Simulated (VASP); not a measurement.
# GdBi3 (P6_3/mmc) in VASP: single point with PBEsol+U

Aim: the single point of GdBi3 with PBEsol+U.

Everything below comes from runs of VASP 6.6.1. Logs are shortened: lines on timing, memory, paths and dates and some standing lists are left out, and cuts for length are marked.

**1. The cell of the first run**

It takes space group P6_3/mmc (No. 194, hexagonal). The conventional cell has a = 6.864 Å, b = 6.864 Å, c = 5.954 Å, α = 90.00°, β = 90.00°, γ = 120.00°. Within 4.5 Å of Gd (site symmetry -6m2) lie 12 Bi at 3.43 to 3.52 Å. Bi (site symmetry mm2) has 8 Bi at 3.25 to 3.63 Å and 4 Gd at 3.43 to 3.52 Å within 4.3 Å.

**2. Single point, PBEsol+U, collinear spin, antiferromagnetic start**

Input file INCAR:

```
PREC = Accurate
ENCUT = 520
EDIFF = 1E-6
ISMEAR = -1
SIGMA = 0.1
LREAL = F
LASPH = T
NELM = 150
ALGO = Normal
ISIF = 2
LWAVE = F
LCHARG = F
ISPIN = 2
MAGMOM = 7 -7 0 0 0 0 0 0
LORBIT = 11
LMAXMIX = 6
LDAU = T
LDAUTYPE = 2
LDAUL = 3 -1
LDAUU = 4.8 0
LDAUJ = 0 0
LDAUPRINT = 1
GGA = PS
NBANDS = 77
KPAR = 4
```

Input file KPOINTS:

```
regular mesh
0
Gamma
  6 6 6
```

Input file POSCAR:

```
GdBi3
1.0
    6.8637742493      0.0000000000      0.0000000000
   -3.4318871247      5.9442028657      0.0000000000
    0.0000000000      0.0000000000      5.9541333900
Gd Bi
2 6
Direct
    0.6666666700      0.3333333300      0.2500000000
    0.3333333300      0.6666666700      0.7500000000
    0.3505945300      0.1752972700      0.7500000000
    0.8247027400      0.1752972700      0.7500000000
    0.8247027400      0.6494054700      0.7500000000
    0.6494054700      0.8247027400      0.2500000000
    0.1752972700      0.8247027400      0.2500000000
    0.1752972700      0.3505945300      0.2500000000
```

Potentials or basis: VASP PAW PBE potentials, release 64 (Gd, Bi_d).

Started as:

```console
$ cat potpaw_PBE.64/Gd/POTCAR potpaw_PBE.64/Bi_d/POTCAR > POTCAR
$ mpirun -np 4 vasp_std > vasp.out
```

OUTCAR:

```text
PREC = Accurate
   ENCUT = 520
   EDIFF = 1E-6
   ISMEAR = -1
   LREAL = F
   LASPH = T
   NELM = 150
   ISIF = 2
   ISPIN = 2
   LORBIT = 11
   GGA = PS

 ion  position               nearest neighbor table
   1  0.667  0.333  0.250-   6 3.43   7 3.43   8 3.43   8 3.43   7 3.43   6 3.43   4 3.52   4 3.52
                             5 3.52   5 3.52   3 3.52   3 3.52
   2  0.333  0.667  0.750-   5 3.43   4 3.43   3 3.43   3 3.43   4 3.43   5 3.43   7 3.52   7 3.52
                             8 3.52   8 3.52   6 3.52   6 3.52
   3  0.351  0.175  0.750-   5 3.25   4 3.25   2 3.43   2 3.43   1 3.52   1 3.52   4 3.61   5 3.61
                             8 3.63   8 3.63   7 3.63   7 3.63
   4  0.825  0.175  0.750-   5 3.25   3 3.25   2 3.43   2 3.43   1 3.52   1 3.52   3 3.61   5 3.61
                             6 3.63   6 3.63   8 3.63   8 3.63
   5  0.825  0.649  0.750-   4 3.25   3 3.25   2 3.43   2 3.43   1 3.52   1 3.52   3 3.61   4 3.61
                             7 3.63   7 3.63   6 3.63   6 3.63
   6  0.649  0.825  0.250-   7 3.25   8 3.25   1 3.43   1 3.43   2 3.52   2 3.52   8 3.61   7 3.61
                             4 3.63   4 3.63   5 3.63   5 3.63
   7  0.175  0.825  0.250-   6 3.25   8 3.25   1 3.43   1 3.43   2 3.52   2 3.52   8 3.61   6 3.61
                             3 3.63   3 3.63   5 3.63   5 3.63
   8  0.175  0.351  0.250-   6 3.25   7 3.25   1 3.43   1 3.43   2 3.52   2 3.52   7 3.61   6 3.61
                             3 3.63   3 3.63   4 3.63   4 3.63

  LATTYP: Found a hexagonal cell.
 ALAT       =     6.8637742493
 C/A-ratio  =     0.8674722061

  Lattice vectors:

 A1 = (   6.8637742493,   0.0000000000,   0.0000000000)
 A2 = (  -3.4318871247,   5.9442028657,   0.0000000000)
 A3 = (   0.0000000000,   0.0000000000,   5.9541333900)

Analysis of symmetry for initial positions (statically):
=====================================================================
 Subroutine PRICEL returns:
 Original cell was already a primitive cell.

 Routine SETGRP: Setting up the symmetry group for a
 hexagonal supercell.

 Subroutine GETGRP returns: Found 24 space group operations
 (whereof 12 operations were pure point group operations)
 out of a pool of 24 trial point group operations.

The static configuration has the point symmetry D_3d.
 The point group associated with its full space group is D_6h.

Analysis of symmetry for dynamics (positions and initial velocities):
=====================================================================
 Subroutine PRICEL returns:
 Original cell was already a primitive cell.

 Routine SETGRP: Setting up the symmetry group for a
 hexagonal supercell.

 Subroutine GETGRP returns: Found 24 space group operations
 (whereof 12 operations were pure point group operations)
 out of a pool of 24 trial point group operations.

The dynamic configuration has the point symmetry D_3d.
 The point group associated with its full space group is D_6h.

Analysis of structural, dynamic, and magnetic symmetry:
=====================================================================
 Subroutine PRICEL returns:
 Original cell was already a primitive cell.

 Routine SETGRP: Setting up the symmetry group for a
 hexagonal supercell.

 Subroutine GETGRP returns: Found 24 space group operations
 (whereof 12 operations were pure point group operations)
 out of a pool of 24 trial point group operations.

The overall configuration has the point symmetry D_3d.
 The point group associated with its full space group is D_6h.

 Subroutine INISYM returns: Found 24 space group operations
 (whereof 12 operations are pure point group operations),
 and found     1 'primitive' translations
[... 189 lines left out ...]
  o =  0.9903  v = -0.0000 -0.0000  0.4603  0.0000 -0.8877  0.0000 -0.0000  0.0000  0.0000  0.0000  0.0000  0.0000  0.0000  0.0000      0.0000  0.0000  0.0000  0.0000  0.0000  0.0000  0.0000  0.0000  0.0000  0.0000  0.0000  0.0000  0.0000  0.0000
  o =  0.9905  v =  0.0000 -0.0000 -0.0000 -0.0000 -0.0000 -0.0000  1.0000  0.0000  0.0000  0.0000  0.0000  0.0000  0.0000  0.0000      0.0000  0.0000  0.0000  0.0000  0.0000  0.0000  0.0000  0.0000  0.0000  0.0000  0.0000  0.0000  0.0000  0.0000

atom =   2  type =  1  l = 3

 onsite density matrix

spin component  1

  0.0027  0.0000 -0.0000 -0.0000  0.0000 -0.0000  0.0000
  0.0000  0.0032  0.0000  0.0000  0.0000 -0.0000 -0.0000
 -0.0000  0.0000  0.0054 -0.0000 -0.0000 -0.0000 -0.0000
 -0.0000  0.0000 -0.0000  0.0024 -0.0000 -0.0000 -0.0000
  0.0000  0.0000 -0.0000 -0.0000  0.0054 -0.0000 -0.0000
 -0.0000 -0.0000 -0.0000 -0.0000 -0.0000  0.0032 -0.0000
  0.0000 -0.0000 -0.0000 -0.0000 -0.0000 -0.0000  0.0080

spin component  2

  0.9901 -0.0000 -0.0000  0.0000  0.0000  0.0000  0.0000
 -0.0000  0.9903 -0.0000  0.0000 -0.0000  0.0000  0.0000
 -0.0000 -0.0000  0.9903  0.0000 -0.0000  0.0000 -0.0000
  0.0000  0.0000  0.0000  0.9901  0.0000 -0.0000  0.0000
  0.0000 -0.0000 -0.0000  0.0000  0.9903  0.0000 -0.0000
  0.0000  0.0000  0.0000 -0.0000  0.0000  0.9903  0.0000
  0.0000  0.0000 -0.0000  0.0000 -0.0000  0.0000  0.9905

 occupancies and eigenvectors

  o =  0.0024  v = -0.0000  0.0000  0.0000 -1.0000  0.0000 -0.0000  0.0000  0.0000  0.0000  0.0000  0.0000  0.0000  0.0000  0.0000      0.0000  0.0000  0.0000  0.0000  0.0000  0.0000  0.0000  0.0000  0.0000  0.0000  0.0000  0.0000  0.0000  0.0000
  o =  0.0027  v =  1.0000 -0.0000  0.0000 -0.0000 -0.0000  0.0000 -0.0000  0.0000  0.0000  0.0000  0.0000  0.0000  0.0000  0.0000      0.0000  0.0000  0.0000  0.0000  0.0000  0.0000  0.0000  0.0000  0.0000  0.0000  0.0000  0.0000  0.0000  0.0000
  o =  0.0032  v =  0.0000 -0.0078 -0.0000  0.0000 -0.0000 -1.0000 -0.0000  0.0000  0.0000  0.0000  0.0000  0.0000  0.0000  0.0000      0.0000  0.0000  0.0000  0.0000  0.0000  0.0000  0.0000  0.0000  0.0000  0.0000  0.0000  0.0000  0.0000  0.0000
  o =  0.0032  v = -0.0000 -1.0000  0.0000 -0.0000  0.0000  0.0078 -0.0000  0.0000  0.0000  0.0000  0.0000  0.0000  0.0000  0.0000      0.0000  0.0000  0.0000  0.0000  0.0000  0.0000  0.0000  0.0000  0.0000  0.0000  0.0000  0.0000  0.0000  0.0000
  o =  0.0054  v =  0.0000 -0.0000 -0.8936 -0.0000 -0.4488  0.0000 -0.0000  0.0000  0.0000  0.0000  0.0000  0.0000  0.0000  0.0000      0.0000  0.0000  0.0000  0.0000  0.0000  0.0000  0.0000  0.0000  0.0000  0.0000  0.0000  0.0000  0.0000  0.0000
  o =  0.0054  v =  0.0000 -0.0000 -0.4488  0.0000  0.8936 -0.0000  0.0000  0.0000  0.0000  0.0000  0.0000  0.0000  0.0000  0.0000      0.0000  0.0000  0.0000  0.0000  0.0000  0.0000  0.0000  0.0000  0.0000  0.0000  0.0000  0.0000  0.0000  0.0000
  o =  0.0080  v = -0.0000  0.0000  0.0000  0.0000  0.0000  0.0000 -1.0000  0.0000  0.0000  0.0000  0.0000  0.0000  0.0000  0.0000      0.0000  0.0000  0.0000  0.0000  0.0000  0.0000  0.0000  0.0000  0.0000  0.0000  0.0000  0.0000  0.0000  0.0000
  o =  0.9901  v =  0.0000  0.0000  0.0000  0.0000  0.0000  0.0000  0.0000  1.0000  0.0000  0.0000 -0.0000 -0.0000 -0.0000 -0.0000      0.0000  0.0000  0.0000  0.0000  0.0000  0.0000  0.0000  0.0000  0.0000  0.0000  0.0000  0.0000  0.0000  0.0000
  o =  0.9901  v =  0.0000  0.0000  0.0000  0.0000  0.0000  0.0000  0.0000 -0.0000  0.0000 -0.0000 -1.0000 -0.0000 -0.0000  0.0000      0.0000  0.0000  0.0000  0.0000  0.0000  0.0000  0.0000  0.0000  0.0000  0.0000  0.0000  0.0000  0.0000  0.0000
  o =  0.9903  v =  0.0000  0.0000  0.0000  0.0000  0.0000  0.0000  0.0000  0.0000 -0.9995 -0.0000 -0.0000  0.0000  0.0320  0.0000      0.0000  0.0000  0.0000  0.0000  0.0000  0.0000  0.0000  0.0000  0.0000  0.0000  0.0000  0.0000  0.0000  0.0000
  o =  0.9903  v =  0.0000  0.0000  0.0000  0.0000  0.0000  0.0000  0.0000  0.0000  0.0320  0.0000 -0.0000 -0.0000  0.9995 -0.0000      0.0000  0.0000  0.0000  0.0000  0.0000  0.0000  0.0000  0.0000  0.0000  0.0000  0.0000  0.0000  0.0000  0.0000
  o =  0.9903  v =  0.0000  0.0000  0.0000  0.0000  0.0000  0.0000  0.0000  0.0000 -0.0000 -0.8878  0.0000 -0.4603  0.0000 -0.0000      0.0000  0.0000  0.0000  0.0000  0.0000  0.0000  0.0000  0.0000  0.0000  0.0000  0.0000  0.0000  0.0000  0.0000
  o =  0.9903  v =  0.0000  0.0000  0.0000  0.0000  0.0000  0.0000  0.0000  0.0000  0.0000 -0.4603 -0.0000  0.8878 -0.0000  0.0000      0.0000  0.0000  0.0000  0.0000  0.0000  0.0000  0.0000  0.0000  0.0000  0.0000  0.0000  0.0000  0.0000  0.0000
  o =  0.9905  v =  0.0000  0.0000  0.0000  0.0000  0.0000  0.0000  0.0000 -0.0000 -0.0000  0.0000 -0.0000  0.0000 -0.0000 -1.0000      0.0000  0.0000  0.0000  0.0000  0.0000  0.0000  0.0000  0.0000  0.0000  0.0000  0.0000  0.0000  0.0000  0.0000

 number of electron     125.9999982 magnetization       0.0000000

 Free energy of the ion-electron system (eV)
  ---------------------------------------------------
  ext. energy  EPLUGINS =         0.00000000
  ---------------------------------------------------
  free energy    TOTEN  =       -52.68965016 eV

  energy without entropy =      -52.51110846  energy(sigma->0) =      -52.60037931

 E-fermi :   6.9356     XC(G=0): -10.5170

 val. band max:        6.9310710699   @ k =   0.3333   0.1667   0.1667
 cond. band min:       6.9441875813   @ k =   0.3333   0.3333   0.0000
 fundamental gap:      0.0131165113
 Fermi energy:         6.9356459869

 spin component 1

 k-point     1 :       0.0000    0.0000    0.0000
  band No.  band energies     occupation
      1     -39.1350      1.00000
      2     -35.9432      1.00000
      3     -16.4760      1.00000
      4     -16.4760      1.00000
      5     -16.4617      1.00000
      6     -15.8660      1.00000
[... 3737 lines left out ...]
     74       8.9412      0.00000
     75       8.9428      0.00000

 [... further k-points ...]

 [bands above 75 left out]

------------------------ aborting loop because EDIFF is reached ----------------------------------------

  FORCE on cell =-STRESS in cart. coord.  units (eV):
  Direction    XX          YY          ZZ          XY          YZ          ZX
  --------------------------------------------------------------------------------------
  -------------------------------------------------------------------------------------
  Total       -3.0174930     -3.0174930     -2.0545024      0.0000000     -0.0000000      0.0000000
  in kB      -19.9013107    -19.9013107    -13.5500863      0.0000000     -0.0000000      0.0000000
  external PRESSURE =     -17.7842359 kB  Pullay stress =       0.0000000 kB

 VOLUME and BASIS-vectors are now :
 -----------------------------------------------------------------------------
  energy-cutoff  :      520.00
  volume of cell :      242.93
      direct lattice vectors                 reciprocal lattice vectors
     6.863774249  0.000000000  0.000000000     0.145692437  0.084115568  0.000000000
    -3.431887125  5.944202866  0.000000000     0.000000000  0.168231136  0.000000000
     0.000000000  0.000000000  5.954133390     0.000000000  0.000000000  0.167950554

 POSITION                                       TOTAL-FORCE (eV/Angst)
 -----------------------------------------------------------------------------------
      3.43189      1.98140      1.48853         0.000000      0.000000      0.000000
     -0.00000      3.96280      4.46560         0.000000      0.000000      0.000000
      1.80480      1.04200      4.46560        -0.109084     -0.062980      0.000000
      5.05897      1.04200      4.46560         0.109084     -0.062980      0.000000
      3.43189      3.86020      4.46560        -0.000000      0.125959      0.000000
      1.62709      4.90220      1.48853         0.109084      0.062980      0.000000
     -1.62709      4.90220      1.48853        -0.109084      0.062980     -0.000000
      0.00000      2.08401      1.48853         0.000000     -0.125959      0.000000
 -----------------------------------------------------------------------------------
    total drift:                               -0.000124     -0.000067      0.000000

  FREE ENERGIE OF THE ION-ELECTRON SYSTEM (eV)
  ---------------------------------------------------
  free  energy   TOTEN  =       -52.6896501628 eV

  energy  without entropy=      -52.5111084599  energy(sigma->0) =      -52.60037931

 total charge

# of ion       s       p       d       f       tot
--------------------------------------------------
    1        2.026   5.567   0.557   6.956  15.107
    2        2.026   5.567   0.557   6.956  15.107
    3        1.522   1.378   9.916   0.000  12.817
    4        1.522   1.378   9.916   0.000  12.817
    5        1.522   1.378   9.916   0.000  12.817
    6        1.522   1.378   9.916   0.000  12.817
    7        1.522   1.378   9.916   0.000  12.817
    8        1.522   1.378   9.916   0.000  12.817
--------------------------------------------------
tot         13.186  19.404  60.611  13.913 107.113

 magnetization (x)

# of ion       s       p       d       f       tot
--------------------------------------------------
    1       -0.001  -0.077   0.119   6.897   6.938
    2        0.001   0.077  -0.119  -6.897  -6.938
    3        0.001  -0.005   0.001   0.000  -0.003
    4        0.001  -0.005   0.001   0.000  -0.003
    5        0.001  -0.005   0.001   0.000  -0.003
    6       -0.001   0.005  -0.001   0.000   0.003
    7       -0.001   0.005  -0.001   0.000   0.003
    8       -0.001   0.005  -0.001   0.000   0.003
--------------------------------------------------
tot          0.000  -0.000   0.000   0.000  -0.000
```

Wall time 17 min (4 MPI ranks of Intel Xeon Platinum 8124M at 3.00GHz (Skylake/Cascade Lake), shared host); peak memory 1 GiB.

What came out:

| Quantity | Value |
| --- | --- |
| Free energy | -52.6897 eV |
| Pressure | -1.8 GPa |
| Largest force | 0.126 eV/Å |
| Band gap on the k mesh | zero (filled and empty bands overlap) |
| Net moment | 0.00 μB per cell |
| Site moments | Gd +6.94, -6.94; Bi -0.00, +0.00 (each value once) μB |
| Valence electrons inside the program's atomic spheres | Gd 15.11; Bi 12.82 |

Forces on the atoms (eV/Å):
```
Gd   0.000  0.000  0.000
Gd   0.000  0.000  0.000
Bi  -0.109 -0.063  0.000
Bi   0.109 -0.063  0.000
Bi   0.000  0.126  0.000
Bi   0.109  0.063  0.000
Bi  -0.109  0.063  0.000
Bi   0.000 -0.126  0.000
```

Stress tensor (GPa, compression positive):
```
-1.99  0.00  0.00
 0.00 -1.99  0.00
 0.00  0.00 -1.36
```

Levels at points of the mesh, in eV from the Fermi level:
Spin up:
```csv
k point,band 59,band 60,band 61,band 62,band 63,band 64,band 65,band 66,band 67,band 68
"(0.00, 0.00, 0.00)",-2.06,-2.06,-1.25,-1.25,0.62,0.77,1.06,1.24,1.24,1.54
"(0.50, 0.00, 0.00)",-1.86,-1.52,-0.76,-0.58,-0.52,-0.28,-0.19,0.20,1.03,1.50
"(0.00, 0.00, 0.50)",-2.42,0.85,0.85,0.86,0.86,1.25,1.33,1.49,1.49,1.70
"(0.50, 0.00, 0.50)",-1.99,-1.43,-1.37,-0.60,-0.55,-0.26,-0.24,1.04,1.47,1.54
```
Spin down:
| k point | band 59 | band 60 | band 61 | band 62 | band 63 | band 64 | band 65 | band 66 | band 67 | band 68 |
| --- | --- | --- | --- | --- | --- | --- | --- | --- | --- | --- |
| (0.00, 0.00, 0.00) | -2.06 | -2.06 | -1.25 | -1.25 | 0.62 | 0.77 | 1.06 | 1.24 | 1.24 | 1.54 |
| (0.50, 0.00, 0.00) | -1.86 | -1.52 | -0.76 | -0.58 | -0.52 | -0.28 | -0.19 | 0.20 | 1.03 | 1.50 |
| (0.00, 0.00, 0.50) | -2.42 | 0.85 | 0.85 | 0.86 | 0.86 | 1.25 | 1.33 | 1.49 | 1.49 | 1.70 |
| (0.50, 0.00, 0.50) | -1.99 | -1.43 | -1.37 | -0.60 | -0.55 | -0.26 | -0.24 | 1.04 | 1.47 | 1.54 |

Eigenvalues of the final occupation matrices:
```csv
site,spin,trace,eigenvalues
site 1 f,1,6.93,0.99 0.99 0.99 0.99 0.99 0.99 0.99
site 1 f,2,0.03,0.00 0.00 0.00 0.00 0.01 0.01 0.01
site 2 f,1,0.03,0.00 0.00 0.00 0.00 0.01 0.01 0.01
site 2 f,2,6.93,0.99 0.99 0.99 0.99 0.99 0.99 0.99
```

Caveat: the antiferromagnetic order is the one typed at the start, and another may lie lower; the PAW data sets were made with another functional, which shifts forces and pressure a little; spin-orbit coupling is left out, which moves the levels of the heavy elements. The state reached can hang on the start; a lower one may exist.
